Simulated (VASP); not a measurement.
# YZn (Pm-3m) in VASP: notebook

The runs below take YZn through single point, with r2SCAN.

Program: VASP 6.6.1. These are calculated values, not measurements. Logs are shortened: lines on timing, memory, paths and dates and some standing lists are left out, and cuts for length are marked.

**1. The cell of the first run**

The structure is cubic, space group Pm-3m (No. 221). The conventional cell has a = 3.565 Å, b = 3.565 Å, c = 3.565 Å, α = 90.00°, β = 90.00°, γ = 90.00°. Y (site symmetry m-3m) has 8 Zn at 3.09 Å and 6 Y at 3.56 Å within 4.1 Å. Within 4.1 Å of Zn (site symmetry m-3m) lie 8 Y at 3.09 Å and 6 Zn at 3.56 Å.

**2. Single point, r2SCAN**

File POSCAR:

```
YZn
1.0
    3.5645806503      0.0000000000      0.0000000000
    0.0000000000      3.5645806503      0.0000000000
    0.0000000000      0.0000000000      3.5645806503
Y Zn
1 1
Direct
    0.0000000000      0.0000000000      0.0000000000
    0.5000000000      0.5000000000      0.5000000000
```

File INCAR.step1:

```
SYSTEM = YZn
  PREC = Accurate
  ENCUT = 520
  ISMEAR = -5
  SIGMA = 0.1
  LREAL = .False.
  LASPH = .True.
  NELM = 100
  LMAXMIX = 4
  NBANDS = 18
  GGA = PE
  ALGO = Normal
  EDIFF = 1E-4
  LWAVE = .True.
  LCHARG = .False.
```

File INCAR.step2:

```
SYSTEM = YZn
  PREC = Accurate
  ENCUT = 520
  EDIFF = 1E-6
  ISMEAR = 0
  SIGMA = 0.1
  LREAL = .False.
  LASPH = .True.
  NELM = 100
  ALGO = Normal
  ISIF = 2
  LWAVE = .False.
  LCHARG = .False.
  LMAXMIX = 4
  METAGGA = R2SCAN
  LMIXTAU = .True.
  LORBIT = 11
  NBANDS = 18
  ISTART = 1
```

File KPOINTS:

```
Automatic mesh
0
Gamma
  12 12 12
  0 0 0
```

Potentials or basis: VASP PAW PBE potentials, release 64 (Y_sv, Zn).

Command:

```
cat potpaw_PBE.64/Y_sv/POTCAR potpaw_PBE.64/Zn/POTCAR > POTCAR
cp INCAR.step1 INCAR
mpirun -np 1 vasp_std > vasp.out
cp INCAR.step2 INCAR
mpirun -np 1 vasp_std > vasp.out
```

OUTCAR:

```text
SYSTEM = YZn
   PREC = Accurate
   ENCUT = 520
   EDIFF = 1E-6
   ISMEAR = 0
   LREAL = .False.
   LASPH = .True.
   NELM = 100
   ISIF = 2
   METAGGA = R2SCAN
   LORBIT = 11
   ISTART = 1

 ion  position               nearest neighbor table
   1  0.000  0.000  0.000-   2 3.09   2 3.09   2 3.09   2 3.09   2 3.09   2 3.09   2 3.09   2 3.09

   2  0.500  0.500  0.500-   1 3.09   1 3.09   1 3.09   1 3.09   1 3.09   1 3.09   1 3.09   1 3.09

  LATTYP: Found a simple cubic cell.
 ALAT       =     3.5645806503

  Lattice vectors:

 A1 = (   3.5645806503,   0.0000000000,   0.0000000000)
 A2 = (   0.0000000000,   3.5645806503,   0.0000000000)
 A3 = (   0.0000000000,   0.0000000000,   3.5645806503)

Analysis of symmetry for initial positions (statically):
=====================================================================
 Subroutine PRICEL returns:
 Original cell was already a primitive cell.

 Routine SETGRP: Setting up the symmetry group for a
 simple cubic supercell.

 Subroutine GETGRP returns: Found 48 space group operations
 (whereof 48 operations were pure point group operations)
 out of a pool of 48 trial point group operations.

The static configuration has the point symmetry O_h .

Analysis of symmetry for dynamics (positions and initial velocities):
=====================================================================
 Subroutine PRICEL returns:
 Original cell was already a primitive cell.

 Routine SETGRP: Setting up the symmetry group for a
 simple cubic supercell.

 Subroutine GETGRP returns: Found 48 space group operations
 (whereof 48 operations were pure point group operations)
 out of a pool of 48 trial point group operations.

The dynamic configuration has the point symmetry O_h .

 Subroutine INISYM returns: Found 48 space group operations
 (whereof 48 operations are pure point group operations),
 and found     1 'primitive' translations

----------------------------------------------------------------------------------------

                                     Primitive cell

  volume of cell :      45.2924

  direct lattice vectors                    reciprocal lattice vectors
     3.564580650  0.000000000  0.000000000     0.280537908  0.000000000  0.000000000
     0.000000000  3.564580650  0.000000000     0.000000000  0.280537908  0.000000000
     0.000000000  0.000000000  3.564580650     0.000000000  0.000000000  0.280537908

  length of vectors
     3.564580650  3.564580650  3.564580650     0.280537908  0.280537908  0.280537908

  position of ions in fractional coordinates (direct lattice)
     0.000000000  0.000000000  0.000000000
     0.500000000  0.500000000  0.500000000

  ion indices of the primitive-cell ions
   primitive index   ion index
                 1           1
                 2           2

----------------------------------------------------------------------------------------

 KPOINTS: Automatic mesh

Automatic generation of k-mesh.
 Grid dimensions read from file:
 generate k-points for:   12   12   12

 Generating k-lattice:

  Cartesian coordinates                     Fractional coordinates (reciprocal lattice)
     0.023378159  0.000000000  0.000000000     0.083333333  0.000000000  0.000000000
     0.000000000  0.023378159  0.000000000     0.000000000  0.083333333  0.000000000
     0.000000000  0.000000000  0.023378159     0.000000000  0.000000000  0.083333333

  Length of vectors
     0.023378159  0.023378159  0.023378159

  Shift w.r.t. Gamma in fractional coordinates (k-lattice)
     0.000000000  0.000000000  0.000000000

 Subroutine IBZKPT returns following result:
 ===========================================

 Found     84 irreducible k-points:

 Following reciprocal coordinates:
            Coordinates               Weight
  0.000000  0.000000  0.000000      1.000000
  0.083333  0.000000  0.000000      6.000000
  0.166667  0.000000  0.000000      6.000000
  0.250000  0.000000  0.000000      6.000000
  0.333333  0.000000  0.000000      6.000000
  0.416667  0.000000  0.000000      6.000000
[... 16 lines left out ...]
  0.333333  0.333333  0.000000     12.000000
  0.416667  0.333333  0.000000     24.000000
 [... further k-points ...]
   k-points           NKPTS =     84   k-points in BZ     NKDIM =     84   number of bands    NBANDS=     18
   number of dos      NEDOS =    301   number of ions     NIONS =      2
   total plane-waves  NPLWV =  21952
   dimension x,y,z NGX =    28 NGY =   28 NGZ =   28
   dimension x,y,z NGXF=    56 NGYF=   56 NGZF=   56
   ions per type =               1   1
   NGX,Y,Z   is equivalent  to a cutoff of  13.06, 13.06, 13.06 a.u.
   NGXF,Y,Z  is equivalent  to a cutoff of  26.12, 26.12, 26.12 a.u.
 SYSTEM =  YZn
   PREC   = accura    normal or accurate (medium, high low for compatibility)
   ISTART =      1    job   : 0-new  1-cont  2-samecut
   ICHARG =      0    charge: 1-file 2-atom 10-const
   ISPIN  =      1    spin polarized calculation?
   LNONCOLLINEAR =      F non collinear calculations
   LSORBIT =      F    spin-orbit coupling
   LASPH  =      T    aspherical Exc in radial PAW
   ENCUT  =  520.0 eV  38.22 Ry    6.18 a.u.   6.63  6.63  6.63*2*pi/ulx,y,z
   NELM   =    100;   NELMIN=  2; NELMDL=  0     # of ELM steps
   EDIFF  = 0.1E-05   stopping-criterion for ELM
   LREAL  =      F    real-space projection
   EDIFFG = 0.1E-04   stopping-criterion for IOM
   NSW    =      0    number of steps for IOM
   IBRION =     -1    ionic relax: 0-MD 1-quasi-New 2-CG
   NFREE  =      0    steps in history (QN), initial steepest desc. (CG)
   ISIF   =      2    stress and relaxation
   ISYM   =      2    0-nonsym 1-usesym 2-fastsym
   POTIM  = 0.5000    time-step for ionic-motion
   TEBEG  =    0.0;   TEEND  =   0.0 temperature during run
   PSTRESS=    0.0 pullay stress
   NELECT =      23.0000    total number of electrons
   NUPDOWN=      -1.0000    fix difference up-down
   EMIN   =  10.00;   EMAX   =-10.00  energy-range for DOS
   EFERMI =   0.00;   METHOD = LEGACY
   ISMEAR =     0;   SIGMA  =   0.10  broadening in eV -4-tet -1-fermi 0-gaus
   EFERMI_NEDOS =   21; number of points for ismear=-14 and -15
   IALGO  =     38    algorithm
   IMIX   =      4    mixing-type and parameters
     AMIX     =   0.40;   BMIX     =  1.00
     AMIX_MAG =   1.60;   BMIX_MAG =  1.00
  volume/ion in A,a.u.               =      22.65       152.82
  Fermi-wavevector in a.u.,A,eV,Ry     =   1.306098  2.468167 23.210059  1.705891
  Thomas-Fermi vector in A             =   2.436923
   LORBIT       =     11    0 simple, 1 ext, 2 COOP (PROOUT), +10 PAW based schemes
   METAGGA = R2SCAN    functional components
   LHFCALC =     F    Hartree Fock is set to
   AEXX    =    0.0000 exact exchange contribution
   IVDW    =     0    specifies the selected vdW correction
   LEPSILON=     F    determine dielectric tensor
   LRPA    =     F    only Hartree local field effects (RPA)
 non-spin polarized calculation
 Gauss-broadening in eV      SIGMA  =   0.10
  energy-cutoff  :      520.00
  volume of cell :       45.29
 maximum number of plane-waves:      1240
 NGX is ok and might be reduce to    28
   NGX = 13   NGY = 13   NGZ = 13

 number of electron      23.0000000 magnetization

 Free energy of the ion-electron system (eV)
  ---------------------------------------------------
  ext. energy  EPLUGINS =         0.00000000
  ---------------------------------------------------
  free energy    TOTEN  =       -29.99817018 eV

  energy without entropy =      -29.99023047  energy(sigma->0) =      -29.99420033

 E-fermi :   3.2231     XC(G=0): -11.1841

 val. band max:        3.2195750821   @ k =   0.1667   0.1667   0.0000
 cond. band min:       3.2401309462   @ k =   0.3333   0.2500   0.0833
 fundamental gap:      0.0205558641
 Fermi energy:         3.2230774464

 k-point     1 :       0.0000    0.0000    0.0000
  band No.  band energies     occupation
      1     -41.1120      2.00000
      2     -20.2992      2.00000
      3     -20.2992      2.00000
      4     -20.2992      2.00000
      5      -4.2044      2.00000
      6      -4.1538      2.00000
[... 10 lines left out ...]
     17       8.1146      0.00000
     18       8.1146      0.00000

 k-point     2 :       0.0833    0.0000    0.0000
  band No.  band energies     occupation
      1     -41.1103      2.00000
      2     -20.3237      2.00000
      3     -20.2971      2.00000
      4     -20.2971      2.00000
      5      -4.1492      2.00000
      6      -4.1428      2.00000
[... 10 lines left out ...]
     17       8.9136      0.00000
     18       8.9136      0.00000

 k-point     3 :       0.1667    0.0000    0.0000
  band No.  band energies     occupation
      1     -41.1056      2.00000
      2     -20.3900      2.00000
      3     -20.2914      2.00000
      4     -20.2914      2.00000
      5      -4.1366      2.00000
      6      -4.1082      2.00000
[... 10 lines left out ...]
     17       9.8979      0.00000
     18       9.8979      0.00000

 k-point     4 :       0.2500    0.0000    0.0000
  band No.  band energies     occupation
      1     -41.0992      2.00000
      2     -20.4790      2.00000
      3     -20.2835      2.00000
      4     -20.2835      2.00000
      5      -4.1193      2.00000
      6      -4.0630      2.00000
[... 10 lines left out ...]
     17      10.9255      0.00000
     18      10.9255      0.00000

 k-point     5 :       0.3333    0.0000    0.0000
  band No.  band energies     occupation
      1     -41.0928      2.00000
      2     -20.5664      2.00000
      3     -20.2756      2.00000
      4     -20.2756      2.00000
      5      -4.1021      2.00000
      6      -4.0190      2.00000
[... 10 lines left out ...]
     17      11.9519      0.00000
     18      12.0000      0.00000

 k-point     6 :       0.4167    0.0000    0.0000
  band No.  band energies     occupation
      1     -41.0881      2.00000
      2     -20.6294      2.00000
      3     -20.2698      2.00000
      4     -20.2698      2.00000
      5      -4.0895      2.00000
      6      -3.9876      2.00000
[... 10 lines left out ...]
     17      11.4051      0.00000
     18      13.1337      0.00000

 k-point     7 :       0.5000    0.0000    0.0000
  band No.  band energies     occupation
      1     -41.0864      2.00000
      2     -20.6522      2.00000
      3     -20.2677      2.00000
      4     -20.2677      2.00000
      5      -4.0849      2.00000
      6      -3.9762      2.00000
[... 10 lines left out ...]
     17      11.2155      0.00000
     18      13.0988      0.00000

 k-point     8 :       0.0833    0.0833    0.0000
  band No.  band energies     occupation
      1     -41.1086      2.00000
      2     -20.3235      2.00000
      3     -20.3194      2.00000
      4     -20.2950      2.00000
      5      -4.1413      2.00000
      6      -4.1304      2.00000
[... 10 lines left out ...]
     17       8.8496      0.00000
     18       9.3790      0.00000
[... 229 lines left out ...]
     17       9.4034      0.00000
     18      12.2170      0.00000

 k-point    20 :       0.3333    0.2500    0.0000
  band No.  band energies     occupation
      1     -41.0805      2.00000
      2     -20.5407      2.00000
      3     -20.4442      2.00000
      4     -20.2593      2.00000
      5      -4.0805      2.00000
      6      -4.0467      2.00000
[... 10 lines left out ...]
     17       9.7510      0.00000
     18      12.4959      0.00000

 k-point    21 :       0.4167    0.2500    0.0000
  band No.  band energies     occupation
      1     -41.0759      2.00000
      2     -20.6010      2.00000
      3     -20.4362      2.00000
      4     -20.2534      2.00000
      5      -4.0761      2.00000
      6      -4.0618      2.00000
[... 10 lines left out ...]
     17      10.3533      0.00000
     18      11.9221      0.00000

 k-point    22 :       0.5000    0.2500    0.0000
  band No.  band energies     occupation
      1     -41.0742      2.00000
      2     -20.6229      2.00000
      3     -20.4332      2.00000
      4     -20.2513      2.00000
      5      -4.0738      2.00000
      6      -4.0679      2.00000
[... 10 lines left out ...]
     17      10.9544      0.00000
     18      11.4045      0.00000

 k-point    23 :       0.3333    0.3333    0.0000
  band No.  band energies     occupation
      1     -41.0743      2.00000
      2     -20.5329      2.00000
      3     -20.5213      2.00000
      4     -20.2512      2.00000
      5      -4.0874      2.00000
      6      -4.0744      2.00000
[... 10 lines left out ...]
     17       9.7206      0.00000
     18      11.9506      0.00000

 k-point    24 :       0.4167    0.3333    0.0000
  band No.  band energies     occupation
      1     -41.0697      2.00000
      2     -20.5867      2.00000
      3     -20.5173      2.00000
      4     -20.2452      2.00000
      5      -4.1048      2.00000
      6      -4.0815      2.00000
[... 10 lines left out ...]
     17      10.0745      0.00000
     18      11.3714      0.00000

 [... further k-points ...]

------------------------ aborting loop because EDIFF is reached ----------------------------------------

  FORCE on cell =-STRESS in cart. coord.  units (eV):
  Direction    XX          YY          ZZ          XY          YZ          ZX
  --------------------------------------------------------------------------------------
  -------------------------------------------------------------------------------------
  Total        0.0169515      0.0169515      0.0169515      0.0000000     -0.0000000      0.0000000
  in kB        0.5996455      0.5996455      0.5996455      0.0000000     -0.0000000      0.0000000
  external PRESSURE =       0.5996455 kB  Pullay stress =       0.0000000 kB

 VOLUME and BASIS-vectors are now :
 -----------------------------------------------------------------------------
  energy-cutoff  :      520.00
  volume of cell :       45.29
      direct lattice vectors                 reciprocal lattice vectors
     3.564580650  0.000000000  0.000000000     0.280537908  0.000000000  0.000000000
     0.000000000  3.564580650  0.000000000     0.000000000  0.280537908  0.000000000
     0.000000000  0.000000000  3.564580650     0.000000000  0.000000000  0.280537908

 POSITION                                       TOTAL-FORCE (eV/Angst)
 -----------------------------------------------------------------------------------
      0.00000      0.00000      0.00000         0.000000      0.000000      0.000000
      1.78229      1.78229      1.78229         0.000000      0.000000      0.000000
 -----------------------------------------------------------------------------------
    total drift:                                0.000000      0.000000      0.000000

  FREE ENERGIE OF THE ION-ELECTRON SYSTEM (eV)
  ---------------------------------------------------
  free  energy   TOTEN  =       -29.9981701849 eV

  energy  without entropy=      -29.9902304674  energy(sigma->0) =      -29.99420033

 total charge

# of ion       s       p       d       f       tot
--------------------------------------------------
    1        2.216   6.350   0.877   0.019   9.462
    2        0.662   0.463   9.685   0.000  10.809
--------------------------------------------------
tot          2.878   6.813  10.561   0.019  20.271
```

Run time: 2.4 min. Hardware: 1 thread of Intel Xeon Platinum 8488C (Sapphire Rapids), shared host; peak memory 0.24 GiB.

What came out:

```
Free energy                                           : -29.9982 eV
Pressure                                              : 0.1 GPa
Band gap on the k mesh                                : zero (an odd number of electrons rules out a gap without spin polarisation)
Valence electrons inside the program's atomic spheres : Y 9.46; Zn 10.81
```

Caveat: the PAW data sets were made with another functional, which shifts forces and pressure a little.

**3. Single point, r2SCAN**

POSCAR is that of step 2.

File INCAR.step1:

```
SYSTEM = YZn
PREC = Accurate
ENCUT = 520
ISMEAR = 0
SIGMA = 0.1
LREAL = .False.
LASPH = .True.
NELM = 100
NBANDS = 18
GGA = PE
ALGO = Normal
EDIFF = 1E-4
LWAVE = .True.
LCHARG = .False.
```

File INCAR.step2:

```
SYSTEM = YZn
PREC = Accurate
ENCUT = 520
EDIFF = 1E-6
ISMEAR = 0
SIGMA = 0.1
LREAL = .False.
LASPH = .True.
NELM = 100
ALGO = Normal
ISIF = 2
LWAVE = .False.
LCHARG = .False.
METAGGA = R2SCAN
LMIXTAU = .True.
NBANDS = 18
ISTART = 1
```

File KPOINTS:

```
regular mesh
0
Gamma
  12 12 12
  0 0 0
```

Potentials or basis: VASP PAW PBE potentials, release 64 (Y_sv, Zn).

Command:

```
cat potpaw_PBE.64/Y_sv/POTCAR potpaw_PBE.64/Zn/POTCAR > POTCAR
cp INCAR.step1 INCAR
mpirun -np 1 vasp_std > vasp.out
cp INCAR.step2 INCAR
mpirun -np 1 vasp_std > vasp.out
```

It took 2.3 min on 1 thread of Intel Xeon Platinum 8488C (Sapphire Rapids), shared host; peak memory 0.24 GiB.

It converged, with:

| Item | Value |
| --- | --- |
| Free energy | -29.9982 eV |
| Pressure | 0.0 GPa |
| Band gap on the k mesh | zero (an odd number of electrons rules out a gap without spin polarisation) |

Levels at points of the mesh, in eV from the Fermi level:
```
           k point  band 8  band 9  band 10  band 11  band 12  band 13  band 14  band 15  band 16  band 17
(0.00, 0.00, 0.00)   -7.15   -7.15    -7.15     0.09     0.09     4.57     4.57     4.57     4.89     4.89
(0.50, 0.00, 0.00)   -7.19   -7.13    -4.38    -3.52     0.62     1.56     1.56     4.71     5.95     7.99
(0.50, 0.50, 0.00)   -7.25   -7.02    -4.15    -0.35    -0.35     0.37     3.02     3.02     5.89     6.74
(0.50, 0.50, 0.50)   -7.02   -7.02    -2.04    -2.04    -2.04    -0.39     5.45     5.45     5.45     6.03
```

Caveat: the PAW data sets were made with another functional, which shifts forces and pressure a little.

The gap in the log of VASP goes by the Fermi energy; the results here count the filled bands.